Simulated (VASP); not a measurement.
# TlGaSe2 (I4/mcm) in VASP: single point with r2SCAN

Aim: the single point of TlGaSe2 with r2SCAN.

Everything below comes from runs of VASP 6.6.1. Logs are shortened: lines on timing, memory, paths and dates and some standing lists are left out, and cuts for length are marked.

## Step 1: The cell of the first run

The structure is tetragonal, space group I4/mcm (No. 140). Conventional cell: a = 8.079 Å, b = 8.079 Å, c = 6.413 Å, α = 90.00°, β = 90.00°, γ = 90.00°. Tl (site symmetry 422) has 2 Tl at 3.21 Å and 8 Se at 3.43 Å and 4 Ga at 4.04 Å within 4.2 Å. Within 3.2 Å of Ga (site symmetry -42m) lie 4 Se at 2.43 Å. Se (site symmetry m2m) has 2 Ga at 2.43 Å within 3.2 Å.

## Step 2: Single point, r2SCAN

POSCAR reads:

```
TlGaSe2
1.0
   -4.0393157000      4.0393157000      3.2063696800
    4.0393157000     -4.0393157000      3.2063696800
    4.0393157000      4.0393157000     -3.2063696800
Tl Ga Se
2 2 4
Direct
    0.2500000000      0.2500000000      0.0000000000
    0.7500000000      0.7500000000      0.0000000000
    0.7500000000      0.2500000000      0.5000000000
    0.2500000000      0.7500000000      0.5000000000
    0.6602523498      0.1602523498      0.8205046996
    0.1602523498      0.3397476502      0.5000000000
    0.3397476502      0.8397476502      0.1794953004
    0.8397476502      0.6602523498      0.5000000000
```

INCAR.step1 reads:

```
SYSTEM = TlGaSe2
ALGO = Normal ; EDIFF = 1E-4
ENCUT = 520 ; GGA = PE
ISMEAR = -1 ; LASPH = .True.
LCHARG = .False. ; LREAL = .False.
LWAVE = .True. ; NBANDS = 48
NELM = 100 ; PREC = Accurate
SIGMA = 0.02
```

INCAR.step2 reads:

```
SYSTEM = TlGaSe2
ALGO = Normal ; EDIFF = 1E-6
ENCUT = 520 ; ISIF = 2
ISMEAR = -1 ; ISTART = 1
LASPH = .True. ; LCHARG = .False.
LMIXTAU = .True. ; LREAL = .False.
LWAVE = .False. ; METAGGA = R2SCAN
NBANDS = 48 ; NELM = 100
PREC = Accurate ; SIGMA = 0.02
```

KPOINTS reads:

```
k-points
0
Gamma
  6 6 6
  0 0 0
```

Potentials or basis: VASP PAW PBE potentials, release 64 (Tl_d, Ga_d, Se).

Run with:

```
$ cat potpaw_PBE.64/Tl_d/POTCAR potpaw_PBE.64/Ga_d/POTCAR potpaw_PBE.64/Se/POTCAR > POTCAR
$ cp INCAR.step1 INCAR
$ mpirun -np 1 vasp_std > vasp.out
$ cp INCAR.step2 INCAR
$ mpirun -np 1 vasp_std > vasp.out
```

OUTCAR:

```text
SYSTEM = TlGaSe2
   EDIFF = 1E-6
   ENCUT = 520
   ISIF = 2
   ISMEAR = -1
   ISTART = 1
   LASPH = .True.
   LREAL = .False.
   METAGGA = R2SCAN
   NELM = 100
   PREC = Accurate

 ion  position               nearest neighbor table
   1  0.250  0.250  0.000-   2 3.21   2 3.21   7 3.43   5 3.43   5 3.43   7 3.43   6 3.43   8 3.43
                             6 3.43   8 3.43
   2  0.750  0.750  0.000-   1 3.21   1 3.21   7 3.43   5 3.43   5 3.43   7 3.43   8 3.43   6 3.43
                             6 3.43   8 3.43
   3  0.750  0.250  0.500-   6 2.43   8 2.43   7 2.43   5 2.43
   4  0.250  0.750  0.500-   6 2.43   8 2.43   5 2.43   7 2.43
   5  0.660  0.160  0.821-   4 2.43   3 2.43   1 3.43   2 3.43   1 3.43   2 3.43
   6  0.160  0.340  0.500-   3 2.43   4 2.43   2 3.43   1 3.43   1 3.43   2 3.43
   7  0.340  0.840  0.179-   3 2.43   4 2.43   1 3.43   2 3.43   1 3.43   2 3.43
   8  0.840  0.660  0.500-   3 2.43   4 2.43   1 3.43   2 3.43   2 3.43   1 3.43

  LATTYP: Found a body centered tetragonal cell.
 ALAT       =     8.0786314000
 C/A-ratio  =     0.7937903145

  Lattice vectors:

 A1 = (  -4.0393157000,   4.0393157000,   3.2063696800)
 A2 = (   4.0393157000,  -4.0393157000,   3.2063696800)
 A3 = (   4.0393157000,   4.0393157000,  -3.2063696800)

Analysis of symmetry for initial positions (statically):
=====================================================================
 Subroutine PRICEL returns:
 Original cell was already a primitive cell.

 Routine SETGRP: Setting up the symmetry group for a
 body centered tetragonal supercell.

 Subroutine GETGRP returns: Found 16 space group operations
 (whereof  8 operations were pure point group operations)
 out of a pool of 16 trial point group operations.

The static configuration has the point symmetry C_4h.
 The point group associated with its full space group is D_4h.

Analysis of symmetry for dynamics (positions and initial velocities):
=====================================================================
 Subroutine PRICEL returns:
 Original cell was already a primitive cell.

 Routine SETGRP: Setting up the symmetry group for a
 body centered tetragonal supercell.

 Subroutine GETGRP returns: Found 16 space group operations
 (whereof  8 operations were pure point group operations)
 out of a pool of 16 trial point group operations.

The dynamic configuration has the point symmetry C_4h.
 The point group associated with its full space group is D_4h.

 Subroutine INISYM returns: Found 16 space group operations
 (whereof  8 operations are pure point group operations),
 and found     1 'primitive' translations

----------------------------------------------------------------------------------------

                                     Primitive cell

  volume of cell :     209.2614

  direct lattice vectors                    reciprocal lattice vectors
    -4.039315700  4.039315700  3.206369680     0.000000000  0.123783343  0.155939598
     4.039315700 -4.039315700  3.206369680     0.123783343  0.000000000  0.155939598
     4.039315700  4.039315700 -3.206369680     0.123783343  0.123783343  0.000000000

  length of vectors
     6.550797598  6.550797598  6.550797598     0.199096646  0.199096646  0.175056082

  position of ions in fractional coordinates (direct lattice)
     0.250000000  0.250000000  0.000000000
     0.750000000  0.750000000  0.000000000
     0.750000000  0.250000000  0.500000000
     0.250000000  0.750000000  0.500000000
     0.660252350  0.160252350  0.820504700
     0.160252350  0.339747650  0.500000000
     0.339747650  0.839747650  0.179495300
     0.839747650  0.660252350  0.500000000

  ion indices of the primitive-cell ions
   primitive index   ion index
                 1           1
                 2           2
                 3           3
                 4           4
                 5           5
                 6           6
                 7           7
                 8           8

----------------------------------------------------------------------------------------

 KPOINTS: k-points

Automatic generation of k-mesh.
 Grid dimensions read from file:
 generate k-points for:    6    6    6

 Generating k-lattice:

  Cartesian coordinates                     Fractional coordinates (reciprocal lattice)
     0.000000000  0.020630557  0.025989933     0.166666667 -0.000000000  0.000000000
     0.020630557  0.000000000  0.025989933    -0.000000000  0.166666667  0.000000000
     0.020630557  0.020630557  0.000000000     0.000000000  0.000000000  0.166666667

  Length of vectors
     0.033182774  0.033182774  0.029176014

  Shift w.r.t. Gamma in fractional coordinates (k-lattice)
     0.000000000  0.000000000  0.000000000

 Subroutine IBZKPT returns following result:
 ===========================================

 Found     30 irreducible k-points:

 Following reciprocal coordinates:
            Coordinates               Weight
  0.000000  0.000000  0.000000      1.000000
  0.166667  0.000000 -0.000000      8.000000
  0.333333  0.000000 -0.000000      8.000000
  0.500000  0.000000  0.000000      4.000000
  0.166667  0.166667 -0.000000      8.000000
  0.333333  0.166667 -0.000000     16.000000
[... 16 lines left out ...]
 -0.333333 -0.333333  0.166667      8.000000
 -0.166667 -0.333333  0.166667      8.000000
 [... further k-points ...]
   k-points           NKPTS =     30   k-points in BZ     NKDIM =     30   number of bands    NBANDS=     48
   number of dos      NEDOS =    301   number of ions     NIONS =      8
   total plane-waves  NPLWV = 125000
   dimension x,y,z NGX =    50 NGY =   50 NGZ =   50
   dimension x,y,z NGXF=   100 NGYF=  100 NGZF=  100
   ions per type =               2   2   4
   NGX,Y,Z   is equivalent  to a cutoff of  12.69, 12.69, 12.69 a.u.
   NGXF,Y,Z  is equivalent  to a cutoff of  25.38, 25.38, 25.38 a.u.
 SYSTEM =  TlGaSe2
   PREC   = accura    normal or accurate (medium, high low for compatibility)
   ISTART =      1    job   : 0-new  1-cont  2-samecut
   ICHARG =      0    charge: 1-file 2-atom 10-const
   ISPIN  =      1    spin polarized calculation?
   LNONCOLLINEAR =      F non collinear calculations
   LSORBIT =      F    spin-orbit coupling
   LASPH  =      T    aspherical Exc in radial PAW
   ENCUT  =  520.0 eV  38.22 Ry    6.18 a.u.  12.18 12.18 12.18*2*pi/ulx,y,z
   NELM   =    100;   NELMIN=  2; NELMDL=  0     # of ELM steps
   EDIFF  = 0.1E-05   stopping-criterion for ELM
   LREAL  =      F    real-space projection
   EDIFFG = 0.1E-04   stopping-criterion for IOM
   NSW    =      0    number of steps for IOM
   IBRION =     -1    ionic relax: 0-MD 1-quasi-New 2-CG
   NFREE  =      0    steps in history (QN), initial steepest desc. (CG)
   ISIF   =      2    stress and relaxation
   ISYM   =      2    0-nonsym 1-usesym 2-fastsym
   POTIM  = 0.5000    time-step for ionic-motion
   TEBEG  =    0.0;   TEEND  =   0.0 temperature during run
   PSTRESS=    0.0 pullay stress
   NELECT =      76.0000    total number of electrons
   NUPDOWN=      -1.0000    fix difference up-down
   EMIN   =  10.00;   EMAX   =-10.00  energy-range for DOS
   EFERMI =   0.00;   METHOD = LEGACY
   ISMEAR =    -1;   SIGMA  =   0.02  broadening in eV -4-tet -1-fermi 0-gaus
   EFERMI_NEDOS =   21; number of points for ismear=-14 and -15
   IALGO  =     38    algorithm
   IMIX   =      4    mixing-type and parameters
     AMIX     =   0.40;   BMIX     =  1.00
     AMIX_MAG =   1.60;   BMIX_MAG =  1.00
  volume/ion in A,a.u.               =      26.16       176.52
  Fermi-wavevector in a.u.,A,eV,Ry     =   1.168018  2.207234 18.561975  1.364267
  Thomas-Fermi vector in A             =   2.304511
   LORBIT       =      0    0 simple, 1 ext, 2 COOP (PROOUT), +10 PAW based schemes
   METAGGA = R2SCAN    functional components
   LHFCALC =     F    Hartree Fock is set to
   AEXX    =    0.0000 exact exchange contribution
   IVDW    =     0    specifies the selected vdW correction
   LEPSILON=     F    determine dielectric tensor
   LRPA    =     F    only Hartree local field effects (RPA)
 non-spin polarized calculation
  energy-cutoff  :      520.00
  volume of cell :      209.26
 maximum number of plane-waves:      5649
 NGX is ok and might be reduce to    50
   NGX = 25   NGY = 25   NGZ = 25

 number of electron      76.0000002 magnetization

 Free energy of the ion-electron system (eV)
  ---------------------------------------------------
  ext. energy  EPLUGINS =         0.00000000
  ---------------------------------------------------
  free energy    TOTEN  =      -191.91525874 eV

  energy without entropy =     -191.91525874  energy(sigma->0) =     -191.91525874

 E-fermi :   3.6764     XC(G=0):  -9.9713

 val. band max:        3.2875109545   @ k =   0.5000   0.5000   0.5000
 cond. band min:       4.0834159852   @ k =   0.5000   0.5000   0.5000
 fundamental gap:      0.7959050307
 Fermi energy:         3.6764061025

 k-point     1 :       0.0000    0.0000    0.0000
  band No.  band energies     occupation
      1     -12.0014      2.00000
      2     -12.0014      2.00000
      3     -11.9000      2.00000
      4     -11.8761      2.00000
      5     -11.7706      2.00000
      6     -11.7586      2.00000
[... 40 lines left out ...]
     47       9.5972      0.00000
     48      10.0486      0.00000

 k-point     2 :       0.1667    0.0000   -0.0000
  band No.  band energies     occupation
      1     -11.9969      2.00000
      2     -11.9966      2.00000
      3     -11.8940      2.00000
      4     -11.8671      2.00000
      5     -11.7733      2.00000
      6     -11.7651      2.00000
[... 40 lines left out ...]
     47       9.6753      0.00000
     48      10.1112      0.00000

 k-point     3 :       0.3333    0.0000   -0.0000
  band No.  band energies     occupation
      1     -11.9866      2.00000
      2     -11.9862      2.00000
      3     -11.8785      2.00000
      4     -11.8543      2.00000
      5     -11.7791      2.00000
      6     -11.7791      2.00000
[... 1060 lines left out ...]
     47       8.8331      0.00000
     48       9.3958      0.00000

 k-point    24 :      -0.1667   -0.3333    0.1667
  band No.  band energies     occupation
      1     -11.9803      2.00000
      2     -11.9803      2.00000
      3     -11.8622      2.00000
      4     -11.8598      2.00000
      5     -11.7868      2.00000
      6     -11.7868      2.00000
[... 40 lines left out ...]
     47       9.0047      0.00000
     48       9.4197      0.00000

 [... further k-points ...]
[... 5 lines left out ...]
  --------------------------------------------------------------------------------------
  -------------------------------------------------------------------------------------
  Total        0.8434704      0.8434704      1.2589882      0.0000000      0.0000000      0.0000000
  in kB        6.4578992      6.4578992      9.6392462      0.0000000      0.0000000      0.0000000
  external PRESSURE =       7.5183482 kB  Pullay stress =       0.0000000 kB

 VOLUME and BASIS-vectors are now :
 -----------------------------------------------------------------------------
  energy-cutoff  :      520.00
  volume of cell :      209.26
      direct lattice vectors                 reciprocal lattice vectors
    -4.039315700  4.039315700  3.206369680     0.000000000  0.123783343  0.155939598
     4.039315700 -4.039315700  3.206369680     0.123783343  0.000000000  0.155939598
     4.039315700  4.039315700 -3.206369680     0.123783343  0.123783343  0.000000000

 POSITION                                       TOTAL-FORCE (eV/Angst)
 -----------------------------------------------------------------------------------
      0.00000      0.00000      1.60318         0.000000      0.000000     -0.000000
      0.00000      0.00000      4.80955        -0.000000     -0.000000     -0.000000
     -0.00000      4.03932      1.60318        -0.000000     -0.000000     -0.000000
      4.03932     -0.00000      1.60318        -0.000000     -0.000000     -0.000000
      1.29462      5.33394     -0.00000         0.013007      0.013007     -0.000000
      2.74470      1.29462      0.00000        -0.013007      0.013007     -0.000000
      2.74470     -1.29462      3.20637        -0.013007     -0.013007      0.000000
      1.29462      2.74470      3.20637         0.013007     -0.013007     -0.000000
 -----------------------------------------------------------------------------------
    total drift:                               -0.000000      0.000000     -0.000000

  FREE ENERGIE OF THE ION-ELECTRON SYSTEM (eV)
  ---------------------------------------------------
  free  energy   TOTEN  =      -191.9152587366 eV

  energy  without entropy=     -191.9152587365  energy(sigma->0) =     -191.91525874
```

Wall time 15 min (1 thread of AMD EPYC 9R45 (Zen 5), shared host); peak memory 0.51 GiB.

What came out:

* Free energy: -191.9153 eV
* Pressure: 0.8 GPa
* Largest force: 0.018 eV/Å
* Band gap on the k mesh: 0.80 eV, direct

Forces in eV/Å, atoms in the order of the input:
```
Tl   0.000  0.000  0.000
Tl   0.000  0.000  0.000
Ga   0.000  0.000  0.000
Ga   0.000  0.000  0.000
Se   0.013  0.013  0.000
Se  -0.013  0.013  0.000
Se  -0.013 -0.013  0.000
Se   0.013 -0.013  0.000
```

Levels at points of the mesh, in eV from the valence-band top:
| k point | band 35 | band 36 | band 37 | band 38 | band 39 | band 40 | band 41 | band 42 |
| --- | --- | --- | --- | --- | --- | --- | --- | --- |
| (0.00, 0.00, 0.00) | -1.11 | -1.00 | -0.96 | -0.96 | 3.01 | 3.20 | 3.82 | 3.82 |
| (0.50, 0.00, 0.00) | -1.12 | -1.12 | -0.91 | -0.91 | 2.59 | 2.59 | 4.03 | 4.03 |
| (0.50, 0.50, 0.00) | -1.60 | -0.93 | -0.81 | -0.75 | 1.53 | 2.32 | 2.47 | 3.62 |
| (0.50, 0.50, 0.50) | -1.69 | -1.69 | -0.67 | 0.00 | 0.80 | 2.95 | 3.71 | 3.71 |

Caveat: the PAW data sets were made with another functional, which shifts forces and pressure a little; spin-orbit coupling is left out, which moves the levels of the heavy elements.
